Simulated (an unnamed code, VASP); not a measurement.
# GaSb in two plane-wave programs

Wanted: the spread between two codes on one cell, functional and k mesh. The structure shown is the end of the unnamed-code relaxation below.

Method: plane waves, with VASP 6.6.1 beside it; LDA, in the unnamed code.

## 1. The structure

Symmetry: Imm2, No. 44, orthorhombic system. The conventional cell has a = 4.275 Å, b = 4.363 Å, c = 5.994 Å, α = 90.00°, β = 90.00°, γ = 90.00°. Nearest to Ga lie 4 Sb at 2.62 to 2.64 Å. Nearest to Sb lie 4 Ga at 2.62 to 2.64 Å. Farther neighbours are not listed.

## 2. The unnamed code: relaxation, LDA

The unnamed code runs on its PAW soft_1 files.

This run makes the geometry at which the two programs are then compared.

Contents of input.yaml:

```yaml
crystal:
  lattice:
    - [0.0305951266, 3.0544561331, 3.010885374]
    - [3.0544561331, 0.0305951266, 3.010885374]
    - [3.0850512597, 3.0850512597, 0.0]
  atoms:
    - { symbol: Ga, position: [-0.0007411969, -0.0007411969, 0.000773173] }
    - { symbol: Sb, position: [0.7507411969, 0.7507411969, 0.749226827] }
  conventional_axes: [[0, 0, 1], [1, -1, 0], [1, 1, -1]]
kpoints:
  mp_grid: { grid: [12, 12, 12], shift: [0.5, 0.5, 0.5] }
hamiltonian:
  xc: lda
  pseudopotentials: { kind: paw, paw: { folder: soft_1 }, xc_functional: pbe }
scf:
  occupations: { method: gaussian, width: 0.015 }
output:
  forces: true
  stress: true
  eigenvalues: true
relax:
  adjacent_minimum: "off"
  f_tol: 0.001
  max_steps: 60
  cell: { stress_tol: 0.01, fix: [a, angles] }
```

Run with:

```console
$ dft run input.yaml --threads 4 --pin off --max-ram 10240MiB --backend cpu --events-out ev --progress --plain --runs-dir out
```

Numbers of over 12 decimals in the logs are rounded to 6 here.

The log of the run:

```text
Engine: dft, x86_64-unknown-linux-gnu
Pseudopotentials: kind: paw
Pseudopotential: Ga, paw, valence charge 13, recommended cutoff 420 eV (normal), soft_1/Ga.paw
Pseudopotential: Sb, paw, valence charge 15, recommended cutoff 420 eV (normal), soft_1/Sb.paw
Functional definition: SPW92
  exchange = slater_x
  correlation = pw_c
Crystal: 2 atoms, lattice volume = 56.176 Å³
Basis set: ecut = 420 eV, 1087 PW (Γ)
Bands: 18, of which v1, the nominal top of the filled ones, is band 14 counted from 1 (13 counted from 0)
Symmetry: 2 space group operations
Space group: Cm (ITA 8), of the structure as read, at distance tolerance 3.8e-5 Å
k-points: 468 of 1728 (time reversal used)
Non-local potential: Ga, projectors of the file, l = 0: 2, l = 1: 2, l = 2: 3, l = 3: 1
Non-local potential: Sb, projectors of the file, l = 0: 2, l = 1: 2, l = 2: 2, l = 3: 1
PAW form: soft (Blöchl's): semilocal exchange-correlation on the pseudo side does not see the compensation charge
PAW frozen core: Ga, regenerated for the run's functional, and the local potential with it (the file was generated under x = pbe(κ = 0.804, μ = 0.219515), c = pbe(β = 0.066725))
PAW frozen core: Sb, regenerated for the run's functional, and the local potential with it (the file was generated under x = pbe(κ = 0.804, μ = 0.219515), c = pbe(β = 0.066725))
PAW one-centre angular grid: Ga, 590 points (default); XC on 64 Gauss nodes
PAW one-centre angular grid: Sb, 590 points (default); XC on 64 Gauss nodes
Initial density: superposition of atomic densities (chi_scale 0.1, normalization cell, long waves kept (reshape's long-wave potential 0.00 eV rms))
Initial wavefunctions: pseudopotential atomic-orbital guess
Functional: x = slater, c = lda
SCF iter   1: F=—  HF=-10043.244670 eV  |F-HF|=—  |Δ(HF+E_count)|=         —  Δρ=3.10e-2  dr2=4.47e-1  ethr=3.10e-3  ⟨swp⟩=5.8  Hψ=45184  notcnv=0
preconditioner: auto → none  [insulator: Δε(μ)=0.467 eV  Ē_g=14.894 eV  σ=0.015 eV  W_gap=1.00  n_scr=14 (ndim 8)  ℏωp=21.0 eV  f_vac=0.005  D(μ)=0.00/eV (n_scr^D=0)  ε∞_Penn≈3.0]
SCF iter   2: F=—  HF=-10043.130156 eV  |F-HF|=—  |Δ(HF+E_count)|=   1.15e-1  Δρ=1.38e-2  dr2=6.79e-2  ethr=1.60e-3  ⟨swp⟩=2.0  Hψ=14075  notcnv=0
SCF iter   3: F=—  HF=-10043.121984 eV  |F-HF|=—  |Δ(HF+E_count)|=   8.17e-3  Δρ=5.00e-3  dr2=1.29e-2  ethr=2.43e-4  ⟨swp⟩=3.0  Hψ=15618  notcnv=0
SCF iter   4: F=—  HF=-10043.116526 eV  |F-HF|=—  |Δ(HF+E_count)|=   5.46e-3  Δρ=9.05e-4  dr2=2.59e-4  ethr=4.62e-5  ⟨swp⟩=3.0  Hψ=16333  notcnv=0
SCF iter   5: F=—  HF=-10043.116453 eV  |F-HF|=—  |Δ(HF+E_count)|=   7.31e-5  Δρ=4.36e-4  dr2=3.44e-5  ethr=9.24e-7  ⟨swp⟩=2.0  Hψ=14486  notcnv=0
SCF iter   6: F=—  HF=-10043.116450 eV  |F-HF|=—  |Δ(HF+E_count)|=   3.37e-6  Δρ=2.12e-5  dr2=1.79e-7  ethr=1.23e-7  ⟨swp⟩=2.0  Hψ=13131  notcnv=0
SCF iter   7: F=-10043.116450 eV  HF=-10043.116450 eV  |F-HF|=2.77e-9  |Δ(HF+E_count)|=   1.36e-9  Δρ=4.57e-6  dr2=7.81e-9  ethr=3.57e-10  ⟨swp⟩=6.0  Hψ=40946  notcnv=0
SCF 1 converged in 7 iterations: F = -10043.116450 eV  dr2 = 7.81e-9
  greatest PAW one-centre occupation: 0.996 electrons in one spin orbital (limit 2), on the Sb atom at site 1 (counted from 0), in its partial waves of l = 2
relax step   1: F+E_penalty+E_count = -10043.11644984 eV  Δ(F+E_penalty+E_count) = +0.000e0 eV  max|allowed force component| = 6.649e-2 eV/Å  Δτ_max = 0.0000 Å  P = -0.800 GPa  Ω = 56.176 Å³  fix = [a, alpha, beta, gamma]  reactions: a -2.004 GPa; beta +0.009 GPa/rad  (7 SCF iters, dr2 threshold 1.00e-7 eV, accepted)
[...]
relax step   2: F+E_penalty+E_count = -10043.11691354 eV  Δ(F+E_penalty+E_count) = -4.637e-4 eV  max|allowed force component| = 4.732e-2 eV/Å  Δτ_max = 0.0081 Å  P = -0.472 GPa  Ω = 55.806 Å³  energy of the carried Pulay correction = +3.996e-5 eV  fix = [a, alpha, beta, gamma]  reactions: a -1.516 GPa; beta +0.010 GPa/rad  (4 SCF iters, dr2 threshold 2.00e-7 eV, accepted)
[...]
relax step   3: F+E_penalty+E_count = -10043.11708513 eV  Δ(F+E_penalty+E_count) = -1.716e-4 eV  max|allowed force component| = 6.426e-4 eV/Å  Δτ_max = 0.0036 Å  P = -0.560 GPa  Ω = 55.905 Å³  energy of the carried Pulay correction = +2.926e-5 eV  fix = [a, alpha, beta, gamma]  reactions: a -1.670 GPa; beta +0.010 GPa/rad  (4 SCF iters, dr2 threshold 1.40e-7 eV, accepted)
[...]
relax step   4: F+E_penalty+E_count = -10043.11705562 eV  Δ(F+E_penalty+E_count) = +2.951e-5 eV  max|allowed force component| = 6.893e-4 eV/Å  Δτ_max = 0.0000 Å  P = -0.560 GPa  Ω = 55.905 Å³  fix = [a, alpha, beta, gamma]  reactions: a -1.670 GPa; beta +0.010 GPa/rad  stress off target by 7.11e-3 GPa on what of the cell is left free  SCF on the basis re-selected at this cell (its energy is not comparable with the rows above)  (7 SCF iters)
basis re-selected at this cell: Δ(F+E_penalty+E_count) = +2.951e-5 eV, ΔP = +0.000 GPa vs the last step (what re-selecting the basis moved, of the pressure what is left beyond the Pulay correction that the steps carried, after the strain that the cell walked since its last selection, with what the two solves' SCF thresholds leave and, on support functions, any second-order correction that the steps lacked; it is no m [...]
SCF converged after 7 iterations
Free energy (F): -10043.117056 eV
Harris-Foulkes:  -10043.117056 eV  (|F-HF|=1.82e-12)
Internal energy: -10043.117056 eV  (E = F + TS)
E sigma→0 (E₀):  -10043.117056 eV
Fermi energy:    8.033854 eV
--- Per-component energies (eV) ---
  E_band       = -259.964685
  E_kinetic    = 277.502068
  E_local      = -3355.987528  (includes V_loc(G=0)·N_el)
  E_nonlocal   = 302.877418
  E_hartree    = 1716.977758
  E_xc         = -161.439015
  E_vxc        = -147.505144  (∫ρ·V_xc dr)
  E_paw        = -6311.400867  (= ΣΔE_a)
  E_vpaw       = -770.806931  (= ΣTr[D̂ρ^β])
  E_aug_tail   = -0.000088  (compensation charges beyond the density's cutoff)
  E_ewald      = -2513.934094
  E_core_change = 2.287292  (= ΣΔE_core)
  E_smearing   = -0.000000  (= −TS)
  E_closure    = 0.000000  (closes the sum)
  Σ components = -10043.117056   (vs F -10043.117056, Δ=0.00e0)
--- Forces (eV/Å), atoms counted from 1 ---
  atom   1  Ga     0.00000282     0.00000282     0.00068929
  atom   2  Sb    -0.00000280    -0.00000280    -0.00068939
  max |Σ_I F_I| component: 9.62e-8 eV/Å
--- Stress (GPa, compression-positive) ---
       -0.835958      -0.833547      -0.006748
       -0.833547      -0.835958      -0.006748
       -0.006748      -0.006748      -0.007113
  P = ⅓ Tr σ = -0.5597 GPa (-5.597 kbar)
--- Band table (eV; the first three rows and the last of 468) ---
  k-point 0: bands = [... 10 lower, -3.8720, 7.1092, 7.7898, 7.8185, 8.3408, 10.5624, 10.6131, 10.7339]
  k-point 1: bands = [... 10 lower, -3.7779, 6.0652, 7.4374, 7.7508, 8.9569, 10.7994, 10.8248, 11.0504]
  k-point 2: bands = [... 10 lower, -3.5456, 4.7263, 7.0606, 7.4827, 9.0263, 11.1452, 11.3152, 11.9479]
  k-point 467: bands = [... 10 lower, -2.2018, 1.3122, 5.9790, 6.5976, 8.8783, 11.4491, 11.8463, 14.5500]
--- Relaxed structure (3 steps of the walk, 3 accepted, 1 SCFs on fresh bases) ---
  F+E_penalty+E_count = -10043.11705562 eV   max|allowed force component| = 6.893e-4 eV/Å   (the final SCF, on the basis selected at the relaxed cell)
  cell:  # Å, volume = 55.9051 Å³
    - [0.030912, 3.054139, 2.997009]
    - [3.054139, 0.030912, 2.997009]
    - [3.0850512597, 3.0850512597, 0.0]
  atoms:
    - { symbol: Ga, position: [-0.00148578, -0.00148578, 0.00152052] }
    - { symbol: Sb, position: [0.751486, 0.751486, 0.748479] }
```

It took 32 s on 4 threads of Intel Xeon Platinum 8375C at 2.90GHz (Ice Lake), shared host; peak memory 0.86 GiB.

(Part 1 of 4 ends here.)

[Lines on the potential files, build, host, timing and source positions are cut from VASP's logs without a mark.]

[Logs are printed without paths, hosts, clocks, repeated set-up lines and the standing remarks that a program may print on its own settings, such as how far it seeks lower states.]

[Hosts, paths, dates, database ids (printed as entryN), source tags and the programs' standing remarks are cut or masked in the printed files.]

[VASP runs that did not converge can be left out without a line of their own.]
